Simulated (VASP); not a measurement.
# TiRh (P4/mmm) in VASP: further runs, part 2 of 2

VASP 6.6.1. Earlier steps stand in the parts before.

### Step 3. Electric field gradients, r2SCAN (15.34 Å³/atom)

This run uses another cell than the first one, of 15.34 Å³/atom.

Contents of POSCAR:

```
TiRh
1.0
    2.9793054253      0.0000000000      0.0000000000
    0.0000000000      2.9793054253      0.0000000000
    0.0000000000      0.0000000000      3.4558577197
Ti Rh
1 1
Direct
    0.5000000000      0.5000000000      0.5000000000
    0.0000000000      0.0000000000      0.0000000000
```

Contents of INCAR.step1:

```
SYSTEM = TiRh
PREC = Accurate
ENCUT = 520
ISMEAR = -1
SIGMA = 0.05
LREAL = .False.
LASPH = .True.
NELM = 80
NBANDS = 20
GGA = PE
ALGO = Normal
EDIFF = 1E-4
LWAVE = .True.
LCHARG = .False.
```

Contents of INCAR.step2:

```
SYSTEM = TiRh
PREC = Accurate
ENCUT = 520
EDIFF = 1E-8
ISMEAR = -1
SIGMA = 0.05
LREAL = .False.
LASPH = .True.
NELM = 80
ALGO = Normal
ISIF = 2
LWAVE = .False.
LCHARG = .False.
METAGGA = R2SCAN
LMIXTAU = .True.
LEFG = .True.
NBANDS = 20
ISTART = 1
```

Contents of KPOINTS:

```
Automatic mesh
0
Gamma
  14 14 12
  0 0 0
```

Potentials or basis: VASP PAW PBE potentials, release 64 (Ti_sv, Rh_pv).

Started as:

```bash
$ cat potpaw_PBE.64/Ti_sv/POTCAR potpaw_PBE.64/Rh_pv/POTCAR > POTCAR
$ cp INCAR.step1 INCAR
$ mpirun -np 1 vasp_std > vasp.out
$ cp INCAR.step2 INCAR
$ mpirun -np 1 vasp_std > vasp.out
```

OUTCAR:

```text
SYSTEM = TiRh
   PREC = Accurate
   ENCUT = 520
   EDIFF = 1E-8
   ISMEAR = -1
   LREAL = .False.
   LASPH = .True.
   NELM = 80
   ISIF = 2
   METAGGA = R2SCAN
   ISTART = 1

 ion  position               nearest neighbor table
   1  0.500  0.500  0.500-   2 2.72   2 2.72   2 2.72   2 2.72   2 2.72   2 2.72   2 2.72   2 2.72

   2  0.000  0.000  0.000-   1 2.72   1 2.72   1 2.72   1 2.72   1 2.72   1 2.72   1 2.72   1 2.72

  LATTYP: Found a simple tetragonal cell.
 ALAT       =     2.9793054253
 C/A-ratio  =     1.1599541592

  Lattice vectors:

 A1 = (   2.9793054253,   0.0000000000,   0.0000000000)
 A2 = (   0.0000000000,   2.9793054253,   0.0000000000)
 A3 = (   0.0000000000,   0.0000000000,   3.4558577197)

Analysis of symmetry for initial positions (statically):
=====================================================================
 Subroutine PRICEL returns:
 Original cell was already a primitive cell.

 Routine SETGRP: Setting up the symmetry group for a
 simple tetragonal supercell.

 Subroutine GETGRP returns: Found 16 space group operations
 (whereof 16 operations were pure point group operations)
 out of a pool of 16 trial point group operations.

The static configuration has the point symmetry D_4h.

Analysis of symmetry for dynamics (positions and initial velocities):
=====================================================================
 Subroutine PRICEL returns:
 Original cell was already a primitive cell.

 Routine SETGRP: Setting up the symmetry group for a
 simple tetragonal supercell.

 Subroutine GETGRP returns: Found 16 space group operations
 (whereof 16 operations were pure point group operations)
 out of a pool of 16 trial point group operations.

The dynamic configuration has the point symmetry D_4h.

 Subroutine INISYM returns: Found 16 space group operations
 (whereof 16 operations are pure point group operations),
 and found     1 'primitive' translations

----------------------------------------------------------------------------------------

                                     Primitive cell

  volume of cell :      30.6751

  direct lattice vectors                    reciprocal lattice vectors
     2.979305425  0.000000000  0.000000000     0.335648702  0.000000000  0.000000000
     0.000000000  2.979305425  0.000000000     0.000000000  0.335648702  0.000000000
     0.000000000  0.000000000  3.455857720     0.000000000  0.000000000  0.289363765

  length of vectors
     2.979305425  2.979305425  3.455857720     0.335648702  0.335648702  0.289363765

  position of ions in fractional coordinates (direct lattice)
     0.500000000  0.500000000  0.500000000
     0.000000000  0.000000000  0.000000000

  ion indices of the primitive-cell ions
   primitive index   ion index
                 1           1
                 2           2

[... 75 lines left out ...]
   IBRION =     -1    ionic relax: 0-MD 1-quasi-New 2-CG
   NFREE  =      0    steps in history (QN), initial steepest desc. (CG)
   ISIF   =      2    stress and relaxation
   ISYM   =      2    0-nonsym 1-usesym 2-fastsym
   POTIM  = 0.5000    time-step for ionic-motion
   TEBEG  =    0.0;   TEEND  =   0.0 temperature during run
   PSTRESS=    0.0 pullay stress
   NELECT =      27.0000    total number of electrons
   NUPDOWN=      -1.0000    fix difference up-down
   EMIN   =  10.00;   EMAX   =-10.00  energy-range for DOS
   EFERMI =   0.00;   METHOD = LEGACY
   ISMEAR =    -1;   SIGMA  =   0.05  broadening in eV -4-tet -1-fermi 0-gaus
   EFERMI_NEDOS =   21; number of points for ismear=-14 and -15
   IALGO  =     38    algorithm
   IMIX   =      4    mixing-type and parameters
     AMIX     =   0.40;   BMIX     =  1.00
     AMIX_MAG =   1.60;   BMIX_MAG =  1.00
  volume/ion in A,a.u.               =      15.34       103.50
  Fermi-wavevector in a.u.,A,eV,Ry     =   1.568920  2.964829 33.490874  2.461510
  Thomas-Fermi vector in A             =   2.670879
   LORBIT       =      0    0 simple, 1 ext, 2 COOP (PROOUT), +10 PAW based schemes
   METAGGA = R2SCAN    functional components
   LHFCALC =     F    Hartree Fock is set to
   AEXX    =    0.0000 exact exchange contribution
   IVDW    =     0    specifies the selected vdW correction
   LEPSILON=     F    determine dielectric tensor
   LRPA    =     F    only Hartree local field effects (RPA)
 non-spin polarized calculation
  energy-cutoff  :      520.00
  volume of cell :       30.68
 maximum number of plane-waves:       853
 NGX is ok and might be reduce to    24
   NGX = 11   NGY = 11   NGZ = 13

 number of electron      26.9999990 magnetization

 Free energy of the ion-electron system (eV)
  ---------------------------------------------------
  ext. energy  EPLUGINS =         0.00000000
  ---------------------------------------------------
  free energy    TOTEN  =       -38.66890042 eV

  energy without entropy =      -38.64611902  energy(sigma->0) =      -38.65750972

 E-fermi :  10.3098     XC(G=0): -13.7951

 val. band max:       10.3091931803   @ k =   0.3571   0.0714   0.1667
 cond. band min:      10.3116207868   @ k =   0.3571   0.1429   0.3333
 fundamental gap:      0.0024276066
 Fermi energy:        10.3097503388

 k-point     1 :       0.0000    0.0000    0.0000
  band No.  band energies     occupation
      1     -49.6240      2.00000
      2     -37.8365      2.00000
      3     -37.7958      2.00000
      4     -37.7958      2.00000
      5     -24.7647      2.00000
      6     -24.6532      2.00000
[... 541 lines left out ...]
     19      15.7242      0.00000
     20      21.5500      0.00000

 [... further k-points ...]

------------------------ aborting loop because EDIFF is reached ----------------------------------------

  FORCE on cell =-STRESS in cart. coord.  units (eV):
  Direction    XX          YY          ZZ          XY          YZ          ZX
  --------------------------------------------------------------------------------------
  -------------------------------------------------------------------------------------
  Total       -1.2873266     -1.2873266     -1.4677526      0.0000000      0.0000000     -0.0000000
  in kB      -67.2377881    -67.2377881    -76.6615362      0.0000000      0.0000000     -0.0000000
  external PRESSURE =     -70.3790375 kB  Pullay stress =       0.0000000 kB

 VOLUME and BASIS-vectors are now :
 -----------------------------------------------------------------------------
  energy-cutoff  :      520.00
  volume of cell :       30.68
      direct lattice vectors                 reciprocal lattice vectors
     2.979305425  0.000000000  0.000000000     0.335648702  0.000000000  0.000000000
     0.000000000  2.979305425  0.000000000     0.000000000  0.335648702  0.000000000
     0.000000000  0.000000000  3.455857720     0.000000000  0.000000000  0.289363765

 POSITION                                       TOTAL-FORCE (eV/Angst)
 -----------------------------------------------------------------------------------
      1.48965      1.48965      1.72793         0.000000      0.000000      0.000000
      0.00000      0.00000      0.00000         0.000000      0.000000      0.000000
 -----------------------------------------------------------------------------------
    total drift:                                0.000000      0.000000     -0.000000

  FREE ENERGIE OF THE ION-ELECTRON SYSTEM (eV)
  ---------------------------------------------------
  free  energy   TOTEN  =       -38.6689004231 eV

  energy  without entropy=      -38.6461190229  energy(sigma->0) =      -38.65750972

 Electric field gradients (V/A^2)
---------------------------------------------------------------------
 ion       V_xx      V_yy      V_zz      V_xy      V_xz      V_yz
---------------------------------------------------------------------
   1       1.733     1.733    -3.467    -0.000     0.000     0.000
   2     -14.913   -14.913    29.826    -0.000    -0.000    -0.000
---------------------------------------------------------------------

 Electric field gradients after diagonalization (V/A^2)
 (convention: |V_zz| > |V_xx| > |V_yy|)
----------------------------------------------------------------------
 ion       V_xx      V_yy      V_zz     asymmetry (V_yy - V_xx)/ V_zz
----------------------------------------------------------------------
   1       1.733     1.733    -3.467       0.000
   2     -14.913   -14.913    29.826       0.000
----------------------------------------------------------------------

           NMR quadrupolar parameters

 Cq : quadrupolar parameter    Cq=e*Q*V_zz/h
 eta: asymmetry parameters     (V_yy - V_xx)/ V_zz
 Q  : nuclear electric quadrupole moment in mb (millibarn)
----------------------------------------------------------------------
 ion       Cq(MHz)       eta       Q (mb)
----------------------------------------------------------------------
   1      -0.008       0.000       1.000
   2       0.072       0.000       1.000
----------------------------------------------------------------------
```

Wall time 4.1 min (1 thread of Intel Xeon 6975P-C (Granite Rapids), shared host); peak memory 0.27 GiB.

What came out:

```
Free energy                             : -38.6689 eV
Pressure                                : -7.0 GPa
Band gap on the k mesh                  : zero (an odd number of electrons rules out a gap without spin polarisation)
Largest electric field gradient by atom : Ti -3.5; Rh +29.8 V/Å²
```

Electric field gradients, principal values (V/Å²):
```csv
atom,least,middle,greatest (by size)
1 Ti,1.733,1.733,-3.467
2 Rh,-14.913,-14.913,29.826
```

Caveat: the cell stands under tension; without QUAD_EFG the Cq values of the log hold for a quadrupole moment of 1 mb, not for the nuclei; the PAW data sets were made with another functional, which shifts forces and pressure a little.
